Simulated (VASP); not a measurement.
## LiMg3: relaxation of cell and atoms with PBEsol

Crystal: LiMg3.

```
Li Mg
1.0
     4.92668    0.00000    0.00000
     2.46334    4.26663    0.00000
     2.46334    1.42221    4.02261
Li Mg
1 3
Direct
  0.50000 0.50000 0.50000
  0.00000 0.00000 0.00000
  0.25000 0.25000 0.25000
  0.75000 0.75000 0.75000
```

```
Program                : VASP 6.6.1
Task                   : relaxation of cell and atoms
Functional             : PBEsol
Potentials or basis    : VASP PAW PBE potentials, release 64 (Li_sv, Mg)
Cutoff                 : 600 eV
k mesh                 : 6 × 6 × 6
Occupations            : methfessel-paxton, width 0.1 eV
Spin                   : no spin polarisation
Dipole correction      : no
Further INCAR settings : ALGO = Normal; EDIFF = 1e-06; IBRION = 2; EDIFFG = -0.005; NSW = 80; ISIF = 3
```

The relaxed volume is 21.26 Å³/atom, the relaxed cell is a = 4.936 Å, b = 4.936 Å, c = 4.936 Å, α = 60.00°, β = 60.00°, γ = 60.00° and the space group after relaxing (to 0.05 Å) is Fm-3m (No. 225). The energy gained by relaxing is 0.1 meV/atom. The ionic steps are 3 and the pressure after relaxing is 0.0 GPa.

The path:
```tsv
step	energy change (eV)	largest force (eV/Å)	pressure (GPa)	volume (Å³)
1	0.0000	0.0000	0.18	84.56
2	-0.0002	0.0000	0.07	84.85
3	-0.0003	0.0000	0.00	85.03
```

Final structure:
```yaml
crystal:
  lattice:
    - [4.93577, 0.00000, 0.00000]
    - [2.46789, 4.27450, 0.00000]
    - [2.46789, 1.42483, 4.03004]
  atoms:
    - { symbol: Li, position: [0.50000, 0.50000, 0.50000] }
    - { symbol: Mg, position: [0.00000, 0.00000, 0.00000] }
    - { symbol: Mg, position: [0.25000, 0.25000, 0.25000] }
    - { symbol: Mg, position: [0.75000, 0.75000, 0.75000] }
```

Levels at points of the mesh, in eV from the Fermi level:
```tsv
k point	band 1	band 2	band 3	band 4	band 5	band 6	band 7	band 8
(0.00, 0.00, 0.00)	-45.83	-6.49	1.65	1.65	1.65	1.74	1.74	1.74
(0.50, 0.00, 0.00)	-45.83	-4.63	-3.94	0.94	0.94	1.04	1.04	2.14
(0.50, 0.50, 0.00)	-45.83	-3.82	-3.39	-1.16	-1.16	-0.44	0.62	6.90
```

It took 22 s on 1 thread of Intel(R) Xeon(R) Platinum 8375C CPU @ 2.90GHz (Ice Lake) (shared host), peak memory 0.24 GiB.

Caveat: the cutoff is under 1.25 times the usual one of these potentials, so pressure, stress and relaxed cells hold a basis-set (Pulay) error; the PAW data sets were made with another functional, which shifts forces and pressure a little.
